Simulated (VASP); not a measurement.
# K4Hf5O12 (P-3m1) in VASP: electric field gradients with r2SCAN

Aim: the electric field gradients of K4Hf5O12 with r2SCAN.

All numbers are computed with VASP 6.6.1; they aren't measurements. Logs are shortened: lines on timing, memory, paths and dates and some standing lists are left out, and cuts for length are marked.

### 1 The cell of the first run

The structure is trigonal, space group P-3m1 (No. 164). The conventional cell has a = 5.766 Å, b = 5.766 Å, c = 10.324 Å, α = 90.00°, β = 90.00°, γ = 120.00°. Within 3.5 Å of K (site symmetry 3m) lie 9 O at 2.66 to 2.94 Å and 1 Hf at 3.33 Å. Within 3.8 Å of K (site symmetry 3m) lie 12 O at 2.88 to 3.25 Å and 8 Hf at 3.40 to 3.75 Å. Within 2.7 Å of Hf (site symmetry 3m) lie 6 O at 2.04 to 2.18 Å. Within 2.7 Å of Hf (site symmetry -3m) lie 6 O at 2.07 Å. Within 2.6 Å of Hf (site symmetry 3m) lie 6 O at 1.95 to 2.28 Å. O (site symmetry m) has 2 Hf at 1.95 to 2.07 Å within 2.6 Å. Within 2.7 Å of O (site symmetry m) lie 3 Hf at 2.04 to 2.28 Å and 1 O at 2.54 Å.

### 2 Electric field gradients, r2SCAN

Input file POSCAR:

```
K4Hf5O12
1.0
    5.7657364458      0.0000000000      0.0000000000
   -2.8828682229      4.9932742336      0.0000000000
    0.0000000000      0.0000000000     10.3243565700
K Hf O
4 5 12
Direct
    0.0000000000      0.0000000000      0.3230186100
    0.0000000000      0.0000000000      0.6769813900
    0.3333333333      0.6666666667      0.1131497400
    0.6666666667      0.3333333333      0.8868502600
    0.3333333333      0.6666666667      0.4764536000
    0.6666666667      0.3333333333      0.5235464000
    0.0000000000      0.0000000000      0.0000000000
    0.3333333333      0.6666666667      0.7835391700
    0.6666666667      0.3333333333      0.2164608300
    0.8349636400      0.1650363600      0.1212132000
    0.8349636400      0.6699272800      0.1212132000
    0.3300727200      0.1650363600      0.1212132000
    0.6699272800      0.8349636400      0.8787868000
    0.1650363600      0.3300727200      0.8787868000
    0.1650363600      0.8349636400      0.8787868000
    0.5096959100      0.4903040900      0.3773644600
    0.5096959100      0.0193918200      0.3773644600
    0.9806081800      0.4903040900      0.3773644600
    0.0193918200      0.5096959100      0.6226355400
    0.4903040900      0.9806081800      0.6226355400
    0.4903040900      0.5096959100      0.6226355400
```

Input file INCAR.step1:

```
SYSTEM = K4Hf5O12
PREC = Accurate
ENCUT = 520
ISMEAR = -1
SIGMA = 0.02
LREAL = Auto
LASPH = .True.
NELM = 100
NBANDS = 95
GGA = PE
ALGO = Normal
EDIFF = 1E-4
LWAVE = .True.
LCHARG = .False.
```

Input file INCAR.step2:

```
SYSTEM = K4Hf5O12
PREC = Accurate
ENCUT = 520
EDIFF = 1E-8
ISMEAR = -1
SIGMA = 0.02
LREAL = Auto
LASPH = .True.
NELM = 100
ALGO = Normal
ISIF = 2
LWAVE = .False.
LCHARG = .False.
METAGGA = R2SCAN
LMIXTAU = .True.
LEFG = .True.
NBANDS = 95
ISTART = 1
```

Input file KPOINTS:

```
Automatic mesh
0
Gamma
  4 4 2
  0 0 0
```

Potentials or basis: VASP PAW PBE potentials, release 64 (K_sv, Hf_pv, O).

Run with:

```console
$ cat potpaw_PBE.64/K_sv/POTCAR potpaw_PBE.64/Hf_pv/POTCAR potpaw_PBE.64/O/POTCAR > POTCAR
$ cp INCAR.step1 INCAR
$ mpirun -np 1 vasp_std > vasp.out
$ cp INCAR.step2 INCAR
$ mpirun -np 1 vasp_std > vasp.out
```

OUTCAR:

```text
SYSTEM = K4Hf5O12
   PREC = Accurate
   ENCUT = 520
   EDIFF = 1E-8
   ISMEAR = -1
   LREAL = Auto
   LASPH = .True.
   NELM = 100
   ISIF = 2
   METAGGA = R2SCAN
   ISTART = 1

 ion  position               nearest neighbor table
   1  0.000  0.000  0.323-  12 2.66  10 2.66  11 2.66   7 3.33   9 3.51   9 3.51   9 3.51   2 3.65
                             5 3.69   5 3.69   5 3.69
   2  0.000  0.000  0.677-  13 2.66  15 2.66  14 2.66   7 3.33   8 3.51   8 3.51   8 3.51   1 3.65
                             6 3.69   6 3.69   6 3.69
   3  0.333  0.667  0.113-  11 2.88  12 2.88  10 2.88  10 2.88  11 2.88  12 2.88   8 3.40   9 3.50
                             9 3.50   9 3.50   7 3.53   7 3.53   7 3.53   5 3.75
   4  0.667  0.333  0.887-  14 2.88  13 2.88  15 2.88  15 2.88  14 2.88  13 2.88   9 3.40   8 3.50
                             8 3.50   8 3.50   7 3.53   7 3.53   7 3.53   6 3.75
   5  0.333  0.667  0.476-  18 2.04  17 2.04  16 2.04  19 2.18  20 2.18  21 2.18   8 3.17   6 3.36
                             6 3.36   6 3.36   1 3.69   1 3.69   1 3.69   3 3.75
   6  0.667  0.333  0.524-  19 2.04  20 2.04  21 2.04  18 2.18  17 2.18  16 2.18   9 3.17   5 3.36
                             5 3.36   5 3.36   2 3.69   2 3.69   2 3.69   4 3.75
   7  0.000  0.000  0.000-  12 2.07  13 2.07  10 2.07  15 2.07  14 2.07  11 2.07   1 3.33   2 3.33
                             3 3.53   4 3.53   4 3.53   3 3.53   4 3.53   3 3.53
   8  0.333  0.667  0.784-  15 1.95  13 1.95  14 1.95  19 2.28  20 2.28  21 2.28   5 3.17   3 3.40
                             4 3.50   4 3.50   4 3.50   2 3.51   2 3.51   2 3.51
   9  0.667  0.333  0.216-  10 1.95  12 1.95  11 1.95  18 2.28  17 2.28  16 2.28   6 3.17   4 3.40
                             3 3.50   3 3.50   3 3.50   1 3.51   1 3.51   1 3.51
  10  0.835  0.165  0.121-   9 1.95   7 2.07   1 2.66   3 2.88   3 2.88
  11  0.835  0.670  0.121-   9 1.95   7 2.07   1 2.66   3 2.88   3 2.88
  12  0.330  0.165  0.121-   9 1.95   7 2.07   1 2.66   3 2.88   3 2.88
  13  0.670  0.835  0.879-   8 1.95   7 2.07   2 2.66   4 2.88   4 2.88
  14  0.165  0.330  0.879-   8 1.95   7 2.07   2 2.66   4 2.88   4 2.88
  15  0.165  0.835  0.879-   8 1.95   7 2.07   2 2.66   4 2.88   4 2.88
  16  0.510  0.490  0.377-   5 2.04   6 2.18   9 2.28
  17  0.510  0.019  0.377-   5 2.04   6 2.18   9 2.28
  18  0.981  0.490  0.377-   5 2.04   6 2.18   9 2.28
  19  0.019  0.510  0.623-   6 2.04   5 2.18   8 2.28
  20  0.490  0.981  0.623-   6 2.04   5 2.18   8 2.28
  21  0.490  0.510  0.623-   6 2.04   5 2.18   8 2.28

  LATTYP: Found a hexagonal cell.
 ALAT       =     5.7657364458
 C/A-ratio  =     1.7906396983

  Lattice vectors:

 A1 = (   5.7657364458,   0.0000000000,   0.0000000000)
 A2 = (  -2.8828682229,   4.9932742336,   0.0000000000)
 A3 = (   0.0000000000,   0.0000000000,  10.3243565700)

Analysis of symmetry for initial positions (statically):
=====================================================================
 Subroutine PRICEL returns:
 Original cell was already a primitive cell.

 Routine SETGRP: Setting up the symmetry group for a
 hexagonal supercell.

 Subroutine GETGRP returns: Found 12 space group operations
 (whereof 12 operations were pure point group operations)
 out of a pool of 24 trial point group operations.

The static configuration has the point symmetry D_3d.

Analysis of symmetry for dynamics (positions and initial velocities):
=====================================================================
 Subroutine PRICEL returns:
 Original cell was already a primitive cell.

 Routine SETGRP: Setting up the symmetry group for a
 hexagonal supercell.

 Subroutine GETGRP returns: Found 12 space group operations
 (whereof 12 operations were pure point group operations)
 out of a pool of 24 trial point group operations.

The dynamic configuration has the point symmetry D_3d.

 Subroutine INISYM returns: Found 12 space group operations
 (whereof 12 operations are pure point group operations),
 and found     1 'primitive' translations

----------------------------------------------------------------------------------------

                                     Primitive cell

  volume of cell :     297.2372

  direct lattice vectors                    reciprocal lattice vectors
[... 119 lines left out ...]
   NELECT =     158.0000    total number of electrons
   NUPDOWN=      -1.0000    fix difference up-down
   EMIN   =  10.00;   EMAX   =-10.00  energy-range for DOS
   EFERMI =   0.00;   METHOD = LEGACY
   ISMEAR =    -1;   SIGMA  =   0.02  broadening in eV -4-tet -1-fermi 0-gaus
   EFERMI_NEDOS =   21; number of points for ismear=-14 and -15
   IALGO  =     38    algorithm
   IMIX   =      4    mixing-type and parameters
     AMIX     =   0.40;   BMIX     =  1.00
     AMIX_MAG =   1.60;   BMIX_MAG =  1.00
  volume/ion in A,a.u.               =      14.15        95.52
  Fermi-wavevector in a.u.,A,eV,Ry     =   1.326150  2.506061 23.928226  1.758675
  Thomas-Fermi vector in A             =   2.455559
   LORBIT       =      0    0 simple, 1 ext, 2 COOP (PROOUT), +10 PAW based schemes
   METAGGA = R2SCAN    functional components
   LHFCALC =     F    Hartree Fock is set to
   AEXX    =    0.0000 exact exchange contribution
   IVDW    =     0    specifies the selected vdW correction
   LEPSILON=     F    determine dielectric tensor
   LRPA    =     F    only Hartree local field effects (RPA)
 non-spin polarized calculation
  energy-cutoff  :      520.00
  volume of cell :      297.24
 maximum number of plane-waves:      8090
 NGX is ok and might be reduce to    48
   NGX = 21   NGY = 21   NGZ = 39

 number of electron     157.9999975 magnetization

 Free energy of the ion-electron system (eV)
  ---------------------------------------------------
  ext. energy  EPLUGINS =         0.00000000
  ---------------------------------------------------
  free energy    TOTEN  =      -391.01059261 eV

  energy without entropy =     -391.01059261  energy(sigma->0) =     -391.01059261

 E-fermi :   1.8456     XC(G=0): -10.9303

 val. band max:        1.4143955150   @ k =   0.0000   0.0000   0.0000
 cond. band min:       5.1796166180   @ k =   0.0000   0.0000   0.0000
 fundamental gap:      3.7652211030
 Fermi energy:         1.8456189623

 k-point     1 :       0.0000    0.0000    0.0000
  band No.  band energies     occupation
      1     -29.5629      2.00000
      2     -29.5629      2.00000
      3     -29.4363      2.00000
      4     -29.2561      2.00000
      5     -29.2276      2.00000
      6     -29.2276      2.00000
[... 741 lines left out ...]
     90       8.2390      0.00000
     91       8.2754      0.00000
 [bands above 91 left out]

------------------------ aborting loop because EDIFF is reached ----------------------------------------

  FORCE on cell =-STRESS in cart. coord.  units (eV):
  Direction    XX          YY          ZZ          XY          YZ          ZX
  --------------------------------------------------------------------------------------
  -------------------------------------------------------------------------------------
  Total        0.3747626      0.3747626      0.3707246     -0.0000000      0.0000000      0.0000000
  in kB        2.0200569      2.0200569      1.9982911     -0.0000000      0.0000000      0.0000000
  external PRESSURE =       2.0128017 kB  Pullay stress =       0.0000000 kB

 VOLUME and BASIS-vectors are now :
 -----------------------------------------------------------------------------
  energy-cutoff  :      520.00
  volume of cell :      297.24
      direct lattice vectors                 reciprocal lattice vectors
     5.765736446  0.000000000  0.000000000     0.173438382  0.100134697  0.000000000
    -2.882868223  4.993274234  0.000000000     0.000000000  0.200269393  0.000000000
     0.000000000  0.000000000 10.324356570     0.000000000  0.000000000  0.096858336

 POSITION                                       TOTAL-FORCE (eV/Angst)
 -----------------------------------------------------------------------------------
      0.00000      0.00000      3.33496        -0.000000     -0.000000      0.005794
      0.00000      0.00000      6.98940        -0.000000     -0.000000     -0.005794
     -0.00000      3.32885      1.16820        -0.000000      0.000000     -0.002377
      2.88287      1.66442      9.15616        -0.000000      0.000000      0.002377
     -0.00000      3.32885      4.91908        -0.000000     -0.000000      0.003955
      2.88287      1.66442      5.40528        -0.000000      0.000000     -0.003955
[... 13 lines left out ...]
      0.00000      4.89645      6.42831        -0.000000      0.001885      0.001302
      1.35758      2.54505      6.42831         0.001632     -0.000942      0.001302
 -----------------------------------------------------------------------------------
    total drift:                               -0.000000      0.000000     -0.000000

  FREE ENERGIE OF THE ION-ELECTRON SYSTEM (eV)
  ---------------------------------------------------
  free  energy   TOTEN  =      -391.0105926126 eV

  energy  without entropy=     -391.0105926126  energy(sigma->0) =     -391.01059261

 Electric field gradients (V/A^2)
---------------------------------------------------------------------
 ion       V_xx      V_yy      V_zz      V_xy      V_xz      V_yz
---------------------------------------------------------------------
   1      -7.719    -7.720    15.440    -0.001    -0.000     0.000
   2      -7.719    -7.720    15.440    -0.001    -0.000     0.000
   3     -10.370   -10.371    20.741    -0.001     0.000    -0.000
   4     -10.370   -10.371    20.741    -0.001     0.000    -0.000
   5      61.231    61.232  -122.463     0.001     0.000    -0.000
   6      61.231    61.232  -122.463     0.001     0.000    -0.000
[... 13 lines left out ...]
  20      -4.263     8.258    -3.995     0.001    -0.000    -1.575
  21       5.127    -1.131    -3.996    -5.419    -1.364     0.788
---------------------------------------------------------------------

 Electric field gradients after diagonalization (V/A^2)
 (convention: |V_zz| > |V_xx| > |V_yy|)
----------------------------------------------------------------------
 ion       V_xx      V_yy      V_zz     asymmetry (V_yy - V_xx)/ V_zz
----------------------------------------------------------------------
   1      -7.720    -7.719    15.440       0.000
   2      -7.720    -7.719    15.440       0.000
   3     -10.372   -10.370    20.741       0.000
   4     -10.372   -10.370    20.741       0.000
   5      61.232    61.231  -122.463       0.000
   6      61.232    61.231  -122.463       0.000
[... 13 lines left out ...]
  20      -4.263    -4.194     8.457       0.008
  21      -4.260    -4.195     8.455       0.008
----------------------------------------------------------------------

           NMR quadrupolar parameters

 Cq : quadrupolar parameter    Cq=e*Q*V_zz/h
 eta: asymmetry parameters     (V_yy - V_xx)/ V_zz
 Q  : nuclear electric quadrupole moment in mb (millibarn)
----------------------------------------------------------------------
 ion       Cq(MHz)       eta       Q (mb)
----------------------------------------------------------------------
   1       0.037       0.000       1.000
   2       0.037       0.000       1.000
   3       0.050       0.000       1.000
   4       0.050       0.000       1.000
   5      -0.296       0.000       1.000
   6      -0.296       0.000       1.000
[... 13 lines left out ...]
  20       0.020       0.008       1.000
  21       0.020       0.008       1.000
----------------------------------------------------------------------
```

It took 37 min on 1 thread of Intel Xeon Platinum 8259CL at 2.50GHz (Skylake/Cascade Lake), shared host; peak memory 0.57 GiB.

What came out:

| Property | Result |
| --- | --- |
| Free energy | -391.0106 eV |
| Pressure | 0.2 GPa |
| Largest force | 0.006 eV/Å |
| Band gap on the k mesh | 3.77 eV, direct |

Forces on the atoms (eV/Å):
```
K    0.000  0.000  0.006
K    0.000  0.000 -0.006
K    0.000  0.000 -0.002
K    0.000  0.000  0.002
Hf   0.000  0.000  0.004
Hf   0.000  0.000 -0.004
Hf   0.000  0.000  0.000
Hf   0.000  0.000 -0.004
Hf   0.000  0.000  0.004
O    0.000  0.000  0.005
O    0.000  0.001  0.005
O    0.000  0.000  0.005
O    0.000  0.000 -0.005
O    0.000 -0.001 -0.005
O    0.000  0.000 -0.005
O   -0.002  0.001 -0.001
O    0.000 -0.002 -0.001
O    0.002  0.001 -0.001
O   -0.002 -0.001  0.001
O    0.000  0.002  0.001
O    0.002 -0.001  0.001
```

Levels at points of the mesh, in eV from the valence-band top:
```tsv
k point	band 76	band 77	band 78	band 79	band 80	band 81	band 82	band 83
(0.00, 0.00, 0.00)	-0.38	-0.26	-0.26	0.00	3.77	4.65	4.86	4.86
(0.50, 0.00, 0.00)	-0.82	-0.78	-0.66	-0.16	4.24	4.49	5.13	5.51
(0.00, 0.00, 0.50)	-0.36	-0.21	-0.21	-0.01	3.89	4.77	4.77	4.90
(0.50, 0.00, 0.50)	-0.85	-0.76	-0.61	-0.18	4.27	4.49	5.07	5.49
```

Electric field gradients, principal values (V/Å²):
```tsv
atom	least	middle	greatest (by size)
1 K	-7.719	-7.720	15.440
2 K	-7.719	-7.720	15.440
3 K	-10.370	-10.372	20.741
4 K	-10.370	-10.372	20.741
5 Hf	61.231	61.232	-122.463
6 Hf	61.231	61.232	-122.463
7 Hf	44.025	44.026	-88.051
8 Hf	-2.992	-2.993	5.985
9 Hf	-2.992	-2.993	5.985
10 O	2.725	6.925	-9.650
11 O	2.725	6.925	-9.650
12 O	2.725	6.925	-9.650
13 O	2.725	6.925	-9.650
14 O	2.725	6.925	-9.650
15 O	2.725	6.925	-9.650
16 O	-4.195	-4.260	8.455
17 O	-4.194	-4.263	8.457
18 O	-4.194	-4.263	8.457
19 O	-4.194	-4.263	8.457
20 O	-4.194	-4.263	8.457
21 O	-4.195	-4.260	8.455
```

Caveat: without QUAD_EFG the Cq values of the log hold for a quadrupole moment of 1 mb, not for the nuclei; the PAW data sets were made with another functional, which shifts forces and pressure a little; spin-orbit coupling is left out, which moves the levels of the heavy elements.
